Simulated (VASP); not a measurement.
# MgTl (Pm-3m) in VASP: a series of runs

Runs on MgTl. Level: r2SCAN. Tasks: single point.

All numbers are computed with VASP 6.6.1; they aren't measurements. Logs are shortened: lines on timing, memory, paths and dates and some standing lists are left out, and cuts for length are marked.

### Step 1. The cell of the first run

Symmetry: Pm-3m, No. 221, cubic system. Conventional cell: a = 3.679 Å, b = 3.679 Å, c = 3.679 Å, α = 90.00°, β = 90.00°, γ = 90.00°. Mg (site symmetry m-3m) has 8 Tl at 3.19 Å and 6 Mg at 3.68 Å within 4.2 Å. Tl (site symmetry m-3m) has 8 Mg at 3.19 Å and 6 Tl at 3.68 Å within 4.2 Å.

### Step 2. Single point, r2SCAN

POSCAR

```
MgTl
1.0
    3.6786305000      0.0000000000      0.0000000000
    0.0000000000      3.6786305000      0.0000000000
    0.0000000000      0.0000000000      3.6786305000
Mg Tl
1 1
Direct
    0.0000000000      0.0000000000      0.0000000000
    0.5000000000      0.5000000000      0.5000000000
```

INCAR.step1

```
SYSTEM = MgTl
  ALGO = Normal
  EDIFF = 1E-4
  ENCUT = 520
  GGA = PE
  ISMEAR = -1
  LASPH = .TRUE.
  LCHARG = .FALSE.
  LREAL = .FALSE.
  LWAVE = .TRUE.
  NBANDS = 14
  NELM = 80
  PREC = Accurate
  SIGMA = 0.1
```

INCAR.step2

```
SYSTEM = MgTl
  ALGO = Normal
  EDIFF = 1E-7
  ENCUT = 520
  ISIF = 2
  ISMEAR = -1
  ISTART = 1
  LASPH = .TRUE.
  LCHARG = .TRUE.
  LELF = .TRUE.
  LMIXTAU = .TRUE.
  LREAL = .FALSE.
  LVHAR = .TRUE.
  LWAVE = .FALSE.
  METAGGA = R2SCAN
  NBANDS = 14
  NELM = 80
  PREC = Accurate
  SIGMA = 0.1
```

KPOINTS

```
k-points
0
G
  9 9 9
  0 0 0
```

Potentials or basis: VASP PAW PBE potentials, release 64 (Mg, Tl_d).

The run is started by

```bash
$ cat potpaw_PBE.64/Mg/POTCAR potpaw_PBE.64/Tl_d/POTCAR > POTCAR
$ cp INCAR.step1 INCAR
$ mpirun -np 1 vasp_std > vasp.out
$ cp INCAR.step2 INCAR
$ mpirun -np 1 vasp_std > vasp.out
```

OUTCAR:

```text
SYSTEM = MgTl
   EDIFF = 1E-7
   ENCUT = 520
   ISIF = 2
   ISMEAR = -1
   ISTART = 1
   LASPH = .TRUE.
   LREAL = .FALSE.
   METAGGA = R2SCAN
   NELM = 80
   PREC = Accurate

 ion  position               nearest neighbor table
   1  0.000  0.000  0.000-   2 3.19   2 3.19   2 3.19   2 3.19   2 3.19   2 3.19   2 3.19   2 3.19

   2  0.500  0.500  0.500-   1 3.19   1 3.19   1 3.19   1 3.19   1 3.19   1 3.19   1 3.19   1 3.19

  LATTYP: Found a simple cubic cell.
 ALAT       =     3.6786305000

  Lattice vectors:

 A1 = (   3.6786305000,   0.0000000000,   0.0000000000)
 A2 = (   0.0000000000,   3.6786305000,   0.0000000000)
 A3 = (   0.0000000000,   0.0000000000,   3.6786305000)

Analysis of symmetry for initial positions (statically):
=====================================================================
 Subroutine PRICEL returns:
 Original cell was already a primitive cell.

 Routine SETGRP: Setting up the symmetry group for a
 simple cubic supercell.

 Subroutine GETGRP returns: Found 48 space group operations
 (whereof 48 operations were pure point group operations)
 out of a pool of 48 trial point group operations.

The static configuration has the point symmetry O_h .

Analysis of symmetry for dynamics (positions and initial velocities):
=====================================================================
 Subroutine PRICEL returns:
 Original cell was already a primitive cell.

 Routine SETGRP: Setting up the symmetry group for a
 simple cubic supercell.

 Subroutine GETGRP returns: Found 48 space group operations
 (whereof 48 operations were pure point group operations)
 out of a pool of 48 trial point group operations.

The dynamic configuration has the point symmetry O_h .

 Subroutine INISYM returns: Found 48 space group operations
 (whereof 48 operations are pure point group operations),
 and found     1 'primitive' translations

----------------------------------------------------------------------------------------

                                     Primitive cell

  volume of cell :      49.7804

  direct lattice vectors                    reciprocal lattice vectors
     3.678630500  0.000000000  0.000000000     0.271840295  0.000000000  0.000000000
     0.000000000  3.678630500  0.000000000     0.000000000  0.271840295  0.000000000
     0.000000000  0.000000000  3.678630500     0.000000000  0.000000000  0.271840295

  length of vectors
     3.678630500  3.678630500  3.678630500     0.271840295  0.271840295  0.271840295

  position of ions in fractional coordinates (direct lattice)
     0.000000000  0.000000000  0.000000000
     0.500000000  0.500000000  0.500000000

  ion indices of the primitive-cell ions
   primitive index   ion index
                 1           1
                 2           2

----------------------------------------------------------------------------------------

 KPOINTS: k-points

Automatic generation of k-mesh.
 Grid dimensions read from file:
 generate k-points for:    9    9    9

 Generating k-lattice:

  Cartesian coordinates                     Fractional coordinates (reciprocal lattice)
     0.030204477  0.000000000  0.000000000     0.111111111  0.000000000  0.000000000
     0.000000000  0.030204477  0.000000000     0.000000000  0.111111111  0.000000000
     0.000000000  0.000000000  0.030204477     0.000000000  0.000000000  0.111111111

  Length of vectors
     0.030204477  0.030204477  0.030204477

  Shift w.r.t. Gamma in fractional coordinates (k-lattice)
     0.000000000  0.000000000  0.000000000

 Subroutine IBZKPT returns following result:
 ===========================================

 Found     35 irreducible k-points:

 Following reciprocal coordinates:
            Coordinates               Weight
  0.000000  0.000000  0.000000      1.000000
  0.111111  0.000000  0.000000      6.000000
  0.222222  0.000000  0.000000      6.000000
  0.333333  0.000000  0.000000      6.000000
  0.444444  0.000000  0.000000      6.000000
  0.111111  0.111111  0.000000     12.000000
[... 16 lines left out ...]
  0.333333  0.333333  0.111111     24.000000
  0.444444  0.333333  0.111111     48.000000
 [... further k-points ...]
   k-points           NKPTS =     35   k-points in BZ     NKDIM =     35   number of bands    NBANDS=     14
   number of dos      NEDOS =    301   number of ions     NIONS =      2
   total plane-waves  NPLWV =  21952
   dimension x,y,z NGX =    28 NGY =   28 NGZ =   28
   dimension x,y,z NGXF=    56 NGYF=   56 NGZF=   56
   ions per type =               1   1
   NGX,Y,Z   is equivalent  to a cutoff of  12.65, 12.65, 12.65 a.u.
   NGXF,Y,Z  is equivalent  to a cutoff of  25.31, 25.31, 25.31 a.u.
 SYSTEM =  MgTl
   PREC   = accura    normal or accurate (medium, high low for compatibility)
   ISTART =      1    job   : 0-new  1-cont  2-samecut
   ICHARG =      0    charge: 1-file 2-atom 10-const
   ISPIN  =      1    spin polarized calculation?
   LNONCOLLINEAR =      F non collinear calculations
   LSORBIT =      F    spin-orbit coupling
   LASPH  =      T    aspherical Exc in radial PAW
   ENCUT  =  520.0 eV  38.22 Ry    6.18 a.u.   6.84  6.84  6.84*2*pi/ulx,y,z
   NELM   =     80;   NELMIN=  2; NELMDL=  0     # of ELM steps
   EDIFF  = 0.1E-06   stopping-criterion for ELM
   LREAL  =      F    real-space projection
   EDIFFG = 0.1E-05   stopping-criterion for IOM
   NSW    =      0    number of steps for IOM
   IBRION =     -1    ionic relax: 0-MD 1-quasi-New 2-CG
   NFREE  =      0    steps in history (QN), initial steepest desc. (CG)
   ISIF   =      2    stress and relaxation
   ISYM   =      2    0-nonsym 1-usesym 2-fastsym
   POTIM  = 0.5000    time-step for ionic-motion
   TEBEG  =    0.0;   TEEND  =   0.0 temperature during run
   PSTRESS=    0.0 pullay stress
   NELECT =      15.0000    total number of electrons
   NUPDOWN=      -1.0000    fix difference up-down
   EMIN   =  10.00;   EMAX   =-10.00  energy-range for DOS
   EFERMI =   0.00;   METHOD = LEGACY
   ISMEAR =    -1;   SIGMA  =   0.10  broadening in eV -4-tet -1-fermi 0-gaus
   EFERMI_NEDOS =   21; number of points for ismear=-14 and -15
   IALGO  =     38    algorithm
   IMIX   =      4    mixing-type and parameters
     AMIX     =   0.40;   BMIX     =  1.00
     AMIX_MAG =   1.60;   BMIX_MAG =  1.00
  volume/ion in A,a.u.               =      24.89       167.97
  Fermi-wavevector in a.u.,A,eV,Ry     =   1.097537  2.074044 16.389401  1.204587
  Thomas-Fermi vector in A             =   2.233899
   LORBIT       =      0    0 simple, 1 ext, 2 COOP (PROOUT), +10 PAW based schemes
   METAGGA = R2SCAN    functional components
   LHFCALC =     F    Hartree Fock is set to
   AEXX    =    0.0000 exact exchange contribution
   IVDW    =     0    specifies the selected vdW correction
   LEPSILON=     F    determine dielectric tensor
   LRPA    =     F    only Hartree local field effects (RPA)
 non-spin polarized calculation
  energy-cutoff  :      520.00
  volume of cell :       49.78
 maximum number of plane-waves:      1357
 NGX is ok and might be reduce to    28
   NGX = 13   NGY = 13   NGZ = 13

 number of electron      14.9999999 magnetization

 Free energy of the ion-electron system (eV)
  ---------------------------------------------------
  ext. energy  EPLUGINS =         0.00000000
  ---------------------------------------------------
  free energy    TOTEN  =       -57.40185237 eV

  energy without entropy =      -57.37707575  energy(sigma->0) =      -57.38946406

 E-fermi :   5.2776     XC(G=0): -10.3450

 val. band max:        5.1891398475   @ k =   0.4444   0.3333   0.3333
 cond. band min:       5.3324585848   @ k =   0.3333   0.2222   0.1111
 fundamental gap:      0.1433187372
 Fermi energy:         5.2775981089

 k-point     1 :       0.0000    0.0000    0.0000
  band No.  band energies     occupation
      1      -6.9823      2.00000
      2      -6.9823      2.00000
      3      -6.6472      2.00000
      4      -6.6472      2.00000
      5      -6.6472      2.00000
      6      -4.6779      2.00000
      7       7.7627      0.00000
      8       7.7627      0.00000
      9       7.7627      0.00000
     10       8.9185      0.00000
     11      10.7018      0.00000
     12      10.7018      0.00000
     13      19.4203      0.00000
     14      19.4203      0.00000

 k-point     2 :       0.1111    0.0000    0.0000
  band No.  band energies     occupation
      1      -6.9783      2.00000
      2      -6.9495      2.00000
      3      -6.6623      2.00000
      4      -6.6623      2.00000
      5      -6.6455      2.00000
      6      -4.5295      2.00000
      7       6.0175      0.00122
      8       7.9308      0.00000
      9       7.9308      0.00000
     10       9.5541      0.00000
     11      10.7748      0.00000
     12      12.1586      0.00000
     13      17.7903      0.00000
     14      17.7903      0.00000

 k-point     3 :       0.2222    0.0000    0.0000
  band No.  band energies     occupation
      1      -6.9681      2.00000
      2      -6.8710      2.00000
      3      -6.7004      2.00000
      4      -6.7004      2.00000
      5      -6.6415      2.00000
      6      -4.0823      2.00000
      7       3.8202      2.00000
      8       8.4159      0.00000
      9       8.4159      0.00000
     10      10.0055      0.00000
     11      10.9845      0.00000
     12      14.9447      0.00000
     13      15.8305      0.00000
     14      15.8305      0.00000
[... 324 lines left out ...]
 k-point    23 :       0.3333    0.3333    0.1111
  band No.  band energies     occupation
      1      -6.8945      2.00000
      2      -6.8215      2.00000
      3      -6.7539      2.00000
      4      -6.7511      2.00000
      5      -6.6056      2.00000
      6      -1.9874      2.00000
      7       3.2524      2.00000
      8       3.5396      2.00000
      9       8.1267      0.00000
     10       8.9156      0.00000
     11      12.8002      0.00000
     12      13.2912      0.00000
     13      14.4374      0.00000
     14      17.0703      0.00000

 k-point    24 :       0.4444    0.3333    0.1111
  band No.  band energies     occupation
      1      -6.9357      2.00000
      2      -6.8082      2.00000
      3      -6.7812      2.00000
      4      -6.7482      2.00000
      5      -6.5436      2.00000
      6      -1.2734      2.00000
      7       2.0331      2.00000
      8       4.1585      1.99997
      9       6.9107      0.00000
     10       9.7088      0.00000
     11      11.6942      0.00000
     12      13.8962      0.00000
     13      14.5852      0.00000
     14      16.4530      0.00000

 [... further k-points ...]

------------------------ aborting loop because EDIFF is reached ----------------------------------------

  FORCE on cell =-STRESS in cart. coord.  units (eV):
  Direction    XX          YY          ZZ          XY          YZ          ZX
  --------------------------------------------------------------------------------------
  -------------------------------------------------------------------------------------
  Total       -0.5306959     -0.5306959     -0.5306959     -0.0000000      0.0000000     -0.0000000
  in kB      -17.0803898    -17.0803898    -17.0803898     -0.0000000      0.0000000     -0.0000000
  external PRESSURE =     -17.0803898 kB  Pullay stress =       0.0000000 kB

 VOLUME and BASIS-vectors are now :
 -----------------------------------------------------------------------------
  energy-cutoff  :      520.00
  volume of cell :       49.78
      direct lattice vectors                 reciprocal lattice vectors
     3.678630500  0.000000000  0.000000000     0.271840295  0.000000000  0.000000000
     0.000000000  3.678630500  0.000000000     0.000000000  0.271840295  0.000000000
     0.000000000  0.000000000  3.678630500     0.000000000  0.000000000  0.271840295

 POSITION                                       TOTAL-FORCE (eV/Angst)
 -----------------------------------------------------------------------------------
      0.00000      0.00000      0.00000         0.000000      0.000000      0.000000
      1.83932      1.83932      1.83932         0.000000      0.000000      0.000000
 -----------------------------------------------------------------------------------
    total drift:                                0.000000      0.000000      0.000000

  FREE ENERGIE OF THE ION-ELECTRON SYSTEM (eV)
  ---------------------------------------------------
  free  energy   TOTEN  =       -57.4018523742 eV

  energy  without entropy=      -57.3770757542  energy(sigma->0) =      -57.38946406
```

It took 33 s on 1 thread of Intel Xeon 6975P-C (Granite Rapids), shared host; peak memory 0.17 GiB.

What came out:

* Free energy: -57.4019 eV
* Pressure: -1.7 GPa
* Band gap on the k mesh: zero (an odd number of electrons rules out a gap without spin polarisation)

Levels at points of the mesh, in eV from the Fermi level:
```
           k point  band 4  band 5  band 6  band 7  band 8  band 9  band 10  band 11
(0.00, 0.00, 0.00)  -11.92  -11.92   -9.96    2.49    2.49    2.49     3.64     5.42
```

Caveat: the PAW data sets were made with another functional, which shifts forces and pressure a little; spin-orbit coupling is left out, which moves the levels of the heavy elements.

### Step 3. Single point, r2SCAN

This run uses another cell than the first one, of 25.37 Å³/atom.

POSCAR

```
MgTl
1.0
    3.7020619000      0.0000000000      0.0000000000
    0.0000000000      3.7020619000      0.0000000000
    0.0000000000      0.0000000000      3.7020619000
Mg Tl
1 1
Direct
    0.0000000000      0.0000000000      0.0000000000
    0.5000000000      0.5000000000      0.5000000000
```

INCAR.step1

```
SYSTEM = MgTl
PREC     = Accurate       ! precision mode
ENCUT    = 520            ! plane-wave cutoff, eV
ISMEAR   = -1             ! smearing method
SIGMA    = 0.1            ! smearing width, eV
LREAL    = .FALSE.        ! projectors in reciprocal space
LASPH    = .TRUE.         ! aspherical terms in the spheres
NELM     = 60             ! most SCF steps
NBANDS   = 14             ! bands
GGA      = PE             ! functional
ALGO     = Normal         ! electronic algorithm
EDIFF    = 1E-4           ! SCF threshold, eV
LWAVE    = .TRUE.         ! write WAVECAR
LCHARG   = .FALSE.        ! write CHGCAR
```

INCAR.step2

```
SYSTEM = MgTl
PREC     = Accurate       ! precision mode
ENCUT    = 520            ! plane-wave cutoff, eV
EDIFF    = 1E-6           ! SCF threshold, eV
ISMEAR   = -1             ! smearing method
SIGMA    = 0.1            ! smearing width, eV
LREAL    = .FALSE.        ! projectors in reciprocal space
LASPH    = .TRUE.         ! aspherical terms in the spheres
NELM     = 60             ! most SCF steps
ALGO     = Normal         ! electronic algorithm
ISIF     = 2              ! what is computed and relaxed
LWAVE    = .FALSE.        ! write WAVECAR
LCHARG   = .FALSE.        ! write CHGCAR
METAGGA  = R2SCAN         ! meta-GGA
LMIXTAU  = .TRUE.       
NBANDS   = 14             ! bands
ISTART   = 1
```

KPOINTS

```
regular mesh
0
G
  9 9 9
  0 0 0
```

Potentials or basis: VASP PAW PBE potentials, release 64 (Mg, Tl_d).

The run is started by

```bash
$ cat potpaw_PBE.64/Mg/POTCAR potpaw_PBE.64/Tl_d/POTCAR > POTCAR
$ cp INCAR.step1 INCAR
$ mpirun -np 1 vasp_std > vasp.out
$ cp INCAR.step2 INCAR
$ mpirun -np 1 vasp_std > vasp.out
```

OUTCAR:

```text
SYSTEM = MgTl
   PREC = Accurate
   ENCUT = 520
   EDIFF = 1E-6
   ISMEAR = -1
   LREAL = .FALSE.
   LASPH = .TRUE.
   NELM = 60
   ISIF = 2
   METAGGA = R2SCAN
   ISTART = 1

 ion  position               nearest neighbor table
   1  0.000  0.000  0.000-   2 3.21   2 3.21   2 3.21   2 3.21   2 3.21   2 3.21   2 3.21   2 3.21

   2  0.500  0.500  0.500-   1 3.21   1 3.21   1 3.21   1 3.21   1 3.21   1 3.21   1 3.21   1 3.21

  LATTYP: Found a simple cubic cell.
 ALAT       =     3.7020619000

  Lattice vectors:

 A1 = (   3.7020619000,   0.0000000000,   0.0000000000)
 A2 = (   0.0000000000,   3.7020619000,   0.0000000000)
 A3 = (   0.0000000000,   0.0000000000,   3.7020619000)

Analysis of symmetry for initial positions (statically):
=====================================================================
 Subroutine PRICEL returns:
 Original cell was already a primitive cell.

 Routine SETGRP: Setting up the symmetry group for a
 simple cubic supercell.

 Subroutine GETGRP returns: Found 48 space group operations
 (whereof 48 operations were pure point group operations)
 out of a pool of 48 trial point group operations.

[... 175 lines left out ...]
      5      -6.7912      2.00000
      6      -4.7217      2.00000
      7       7.5753      0.00000
      8       7.5753      0.00000
      9       7.5753      0.00000
     10       8.5876      0.00000
     11      10.5062      0.00000
     12      10.5062      0.00000
     13      19.0135      0.00000
     14      19.0135      0.00000
[... 377 lines left out ...]
      1      -7.0639      2.00000
      2      -6.9421      2.00000
      3      -6.9181      2.00000
      4      -6.8868      2.00000
      5      -6.6915      2.00000
      6      -1.3922      2.00000
      7       1.9206      2.00000
      8       4.0125      1.99997
      9       6.7110      0.00000
     10       9.4815      0.00000
     11      11.4519      0.00000
     12      13.6321      0.00000
     13      14.3119      0.00000
     14      16.1605      0.00000

 [... further k-points ...]

------------------------ aborting loop because EDIFF is reached ----------------------------------------

  FORCE on cell =-STRESS in cart. coord.  units (eV):
  Direction    XX          YY          ZZ          XY          YZ          ZX
  --------------------------------------------------------------------------------------
  -------------------------------------------------------------------------------------
  Total       -0.7322849     -0.7322849     -0.7322849      0.0000000     -0.0000000     -0.0000000
  in kB      -23.1238220    -23.1238220    -23.1238220      0.0000000     -0.0000000     -0.0000000
  external PRESSURE =     -23.1238220 kB  Pullay stress =       0.0000000 kB

 VOLUME and BASIS-vectors are now :
 -----------------------------------------------------------------------------
  energy-cutoff  :      520.00
  volume of cell :       50.74
      direct lattice vectors                 reciprocal lattice vectors
     3.702061900  0.000000000  0.000000000     0.270119741  0.000000000  0.000000000
     0.000000000  3.702061900  0.000000000     0.000000000  0.270119741  0.000000000
     0.000000000  0.000000000  3.702061900     0.000000000  0.000000000  0.270119741

 POSITION                                       TOTAL-FORCE (eV/Angst)
 -----------------------------------------------------------------------------------
      0.00000      0.00000      0.00000         0.000000      0.000000      0.000000
      1.85103      1.85103      1.85103         0.000000      0.000000      0.000000
 -----------------------------------------------------------------------------------
    total drift:                                0.000000      0.000000      0.000000

  FREE ENERGIE OF THE ION-ELECTRON SYSTEM (eV)
  ---------------------------------------------------
  free  energy   TOTEN  =       -57.3900693955 eV

  energy  without entropy=      -57.3646530208  energy(sigma->0) =      -57.37736121
```

Run time: 32 s. Hardware: 1 thread of Intel Xeon 6975P-C (Granite Rapids), shared host; peak memory 0.17 GiB.

Results:

```
Free energy            : -57.3901 eV
Pressure               : -2.3 GPa
Band gap on the k mesh : zero (an odd number of electrons rules out a gap without spin polarisation)
```

Levels at points of the mesh, in eV from the Fermi level:
| k point | band 4 | band 5 | band 6 | band 7 | band 8 | band 9 | band 10 | band 11 |
| --- | --- | --- | --- | --- | --- | --- | --- | --- |
| (0.00, 0.00, 0.00) | -11.90 | -11.90 | -9.83 | 2.47 | 2.47 | 2.47 | 3.48 | 5.40 |

Caveat: the PAW data sets were made with another functional, which shifts forces and pressure a little; spin-orbit coupling is left out, which moves the levels of the heavy elements.

The gap in the log of VASP goes by the Fermi energy; the results here count the filled bands.